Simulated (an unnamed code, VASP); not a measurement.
# VSe2 in two plane-wave programs, part 3 of 3

Aim: how closely do two programs agree when they are given the same cell, functional and k mesh? Of the first pair: The structure shown is the start of the unnamed-code relaxation below; VASP solves that cell, so the two are compared at the walk's first step.

VASP 6.6.1 and the unnamed code.

So far: unnamed code: relaxation, PBE; VASP: single point, PBE, start cell, pair 1; Differences; Other set-ups; the unnamed code: single point, PBE, pair 2; VASP: single point, PBE, pair 2.

## (9) the unnamed code: single point, r2SCAN

Level of this step: the unnamed code beside VASP: Kohn-Sham DFT, plane waves, r2SCAN (unnamed code).

A single point takes one fixed geometry, so differences don't come from the geometry; what else differs is listed under the comparison.

The cell is taken from a series of runs on this material, whose earlier steps may have relaxed, scaled, displaced or heated it; both programs get it as it stands.

input.yaml reads:

```yaml
crystal:
  lattice:
    - [3.3394796268, 0.0, 0.0]
    - [-1.6697398134, 2.8920741922, 0.0]
    - [0.0, 0.0, 18.2]
  atoms:
    - { symbol: Se, position: [0.3333333333, 0.6666666667, 0.5878237791] }
    - { symbol: Se, position: [0.3333333333, 0.6666666667, 0.4121762209] }
    - { symbol: V, position: [0.0, 0.0, 0.5], spin: 2.0 }
magnetization:
  spin_polarized: true
kpoints:
  mp_grid: { grid: [9, 9, 1] }
scf:
  occupations: { method: gaussian, width: 0.02 }
hamiltonian:
  xc: r2scan
  pseudopotentials: { kind: paw }
output:
  optics:
    e_range: [0, 12]
    de: 0.05
    sigma: 0.1
    nscf_kmesh: { grid: [18, 18, 1] }
    bands: { spectra_wanted_up_to: 12 }
```

On the command line:

```console
dft run input.yaml --threads 4 --pin off --max-ram 8192MiB --backend cpu --events-out ev --progress --plain --runs-dir out
```

Numbers of over 12 decimals in the logs are rounded to 6 here.

The program printed:

```text
[...]
Crystal: 3 atoms, lattice volume = 175.776 Å³
Basis set: ecut = 500 eV, 4399 PW (Γ), exchange–correlation on 100×100×540 points (64 copies of the dense FFT grid, shifted against one another)
Bands: 29, of which v1, the nominal top of the filled ones, is band 23 counted from 1 (22 counted from 0)
Symmetry: 12 space group operations
[...]
k-point 0 ↑: bands = [... 19 lower, -1.7641, -1.1561, -1.1561, -0.5189, 2.4849, 2.4849, 2.5062, 2.5062, ... 2 higher]
  k-point 1 ↑: bands = [... 19 lower, -2.0602, -1.3603, -1.0820, -0.5872, 1.8757, 1.9972, 2.2258, 2.5970, ... 2 higher]
  k-point 2 ↑: bands = [... 19 lower, -1.8058, -1.7997, -1.3060, -0.8565, 1.1415, 1.6146, 1.7435, 2.8045, ... 2 higher]
  k-point 11 ↓: bands = [... 19 lower, -3.4540, -3.3411, -1.5882, 0.9568, 2.2072, 2.4471, 2.8152, 3.5775, ... 2 higher]
[key lines of the parts left out:]
SCF converged after 21 iterations
Magnetization: 1.0000 μB (23.0000 up, 22.0000 down)
Free energy (F): -13875.797404 eV
Fermi energy:    -0.124139 eV
```

Elapsed: 64 s, on 4 threads of Intel Xeon Platinum 8488C (Sapphire Rapids), shared host; peak memory 2.1 GiB.

## (10) VASP: single point, r2SCAN

The same cell, functional, mesh and smearing now go to VASP, with its own data sets.

INCAR reads:

```
SYSTEM = VSe2
PREC = Accurate
ENCUT = 440
EDIFF = 1E-06
NELM = 200
ISMEAR = 0
SIGMA = 0.02
LREAL = .FALSE.
ALGO = Normal
METAGGA = R2SCAN
LASPH = .TRUE.
NBANDS = 21
ISPIN = 2
MAGMOM = -0.1 -0.1 1.07
LMAXMIX = 4
LORBIT = 11
LWAVE = .FALSE.
LCHARG = .FALSE.
ISIF = 2
GGA_COMPAT = .FALSE.
LMIXTAU = .TRUE.
KPAR = 2
```

POSCAR reads:

```
VSe2
1.0
    3.3394796268      0.0000000000      0.0000000000
   -1.6697398134      2.8920741922      0.0000000000
    0.0000000000      0.0000000000     18.2000000000
Se V
2 1
Direct
    0.3333333333      0.6666666667      0.5878237791
    0.3333333333      0.6666666667      0.4121762209
    0.0000000000      0.0000000000      0.5000000000
```

KPOINTS reads:

```
Automatic mesh
0
Gamma
9 9 1
0 0 0
```

PAW data sets: Se and V_sv (PBE family, release 64).

On the command line:

```console
mpirun -np 2 vasp_std
```

The program printed:

```text
[banner, memory and clock lines left out]
running    2 mpi-ranks, on    1 nodes
[...]
|                                                                             |
|               ----> ADVICE to this user running VASP <----                  |
|                                                                             |
|     You enforced a specific xc type in the INCAR file but a different       |
|     [... a line on the potential file left out ...]
|     I HOPE YOU KNOW WHAT YOU ARE DOING!                                     |
|                                                                             |

 LDA part: xc-table for (None), standard interpolation
 POSCAR, INCAR and KPOINTS ok, starting setup
[...]
entering main loop
       N       E                     dE             d eps       ncg     rms          rms(c)
DAV:   1     0.122054103122E+03    0.12205E+03   -0.12012E+04  1288   0.818E+02
DAV:   2    -0.414077605966E+02   -0.16346E+03   -0.15952E+03  1220   0.235E+02
DAV:   3    -0.532452338938E+02   -0.11837E+02   -0.11615E+02  1207   0.562E+01
DAV:   4    -0.534888927342E+02   -0.24366E+00   -0.24347E+00  1208   0.869E+00
[...]
DAV:  46    -0.452358433478E+02   -0.66764E-04   -0.19426E-05  1008   0.303E-02    0.358E-03
DAV:  47    -0.452358610099E+02   -0.17662E-04   -0.70134E-06  1053   0.185E-02    0.162E-03
DAV:  48    -0.452358615042E+02   -0.49425E-06   -0.29169E-07   879   0.450E-03
   1 F= -.45235862E+02 E0= -.45235862E+02  d E =-.102317E-67  mag=     1.0000
```

OUTCAR, selected parts (step 10):

```text
  Total       -0.0512005     -0.0512005     -0.7234916      0.0000000      0.0000000     -0.0000000
  in kB       -0.4666861     -0.4666861     -6.5945392      0.0000000      0.0000000     -0.0000000
  external PRESSURE =      -2.5093038 kB  Pullay stress =       0.0000000 kB

 POSITION                                       TOTAL-FORCE (eV/Angst)
 -----------------------------------------------------------------------------------
     -0.00000      1.92805     10.69839         0.000000     -0.000000     -0.205734
     -0.00000      1.92805      7.50161         0.000000     -0.000000      0.205734
      0.00000      0.00000      9.10000        -0.000000      0.000000      0.000000
 -----------------------------------------------------------------------------------
    total drift:                               -0.000000      0.000000     -0.000000

  FREE ENERGIE OF THE ION-ELECTRON SYSTEM (eV)
  ---------------------------------------------------
  free  energy   TOTEN  =       -45.2358615042 eV

  energy  without entropy=      -45.2358615042  energy(sigma->0) =      -45.23586150

 magnetization (x)
# of ion       s       p       d       tot
------------------------------------------
    1       -0.001  -0.118   0.006  -0.113
    2       -0.001  -0.118   0.006  -0.113
    3        0.016   0.014   1.121   1.151
--------------------------------------------------
tot          0.013  -0.222   1.133   0.925

[... 1 part as in an earlier step ...]

[... 2 further parts left out ...]
[key lines of the parts left out:]
E-fermi :  -2.0331
```

## (11) Comparison

What differs besides the data sets and the points named for the pairs above, as far as they apply: VASP keeps PBE cores, the unnamed code makes them for the functional; the data sets hold 45 valence electrons in the unnamed code (on its default PAW (the set named soft_2) files) and 25 in VASP; the cutoff is 500 eV in the unnamed code and 440 eV in VASP. Total energies have different zeros and are not compared.

Compared:

| quantity | unnamed code | VASP | difference |
| --- | --- | --- | --- |
| gap on the k mesh (eV) | 0.644 | 0.661 | -0.017 |
| total moment (μB) | 1.00 | 1.00 | 0.00 |
| moment on V3 (μB) | 1.07 | 1.15 | -0.08 |
| moment on Se1 (μB) | -0.10 | -0.11 | +0.01 |
| moment on Se2 (μB) | -0.10 | -0.11 | +0.01 |

A gap on the mesh is an upper bound, since the band edges may lie between its points. Where the cell holds vacuum, a pressure given here is an average over it and none of the material.

## (12) Summary of results

* r.m.s. force difference (single point, PBE, start cell, pair 1): 13 meV/Å
* difference in gap on the k mesh (single point, PBE, pair 2): -0.0021 eV
* difference in gap on the k mesh (single point, r2SCAN): -0.017 eV

What this shows: The r.m.s. force difference is 13 meV/Å (single point, PBE, start cell, pair 1), beyond the 12 meV/Å picked in this series as the mark of a large difference. The data sets hold unlike numbers of valence electrons (45 in the unnamed code and 25 in VASP), so part of the differences may come from the potentials. Single point, PBE, start cell, pair 1, VASP with the data sets Se_sv_GW and V and a cutoff of 620 eV: r.m.s. force difference goes from 13 to 17 meV/Å. 2 further pairs of this series are not shown here. Such differences can come from data sets, numerical settings and the points named under the comparisons, not from the functional's error against experiment.

[Lines on the potential files, build, host, timing and source positions are cut from VASP's logs without a mark.]

[Logs are printed without paths, hosts, clocks, repeated set-up lines and the standing remarks that a program may print on its own settings, such as how far it seeks lower states.]

[Hosts, paths, dates, database ids (printed as entryN), source tags and the programs' standing remarks are cut or masked in the printed files.]

[VASP runs that did not converge can be left out without a line of their own.]
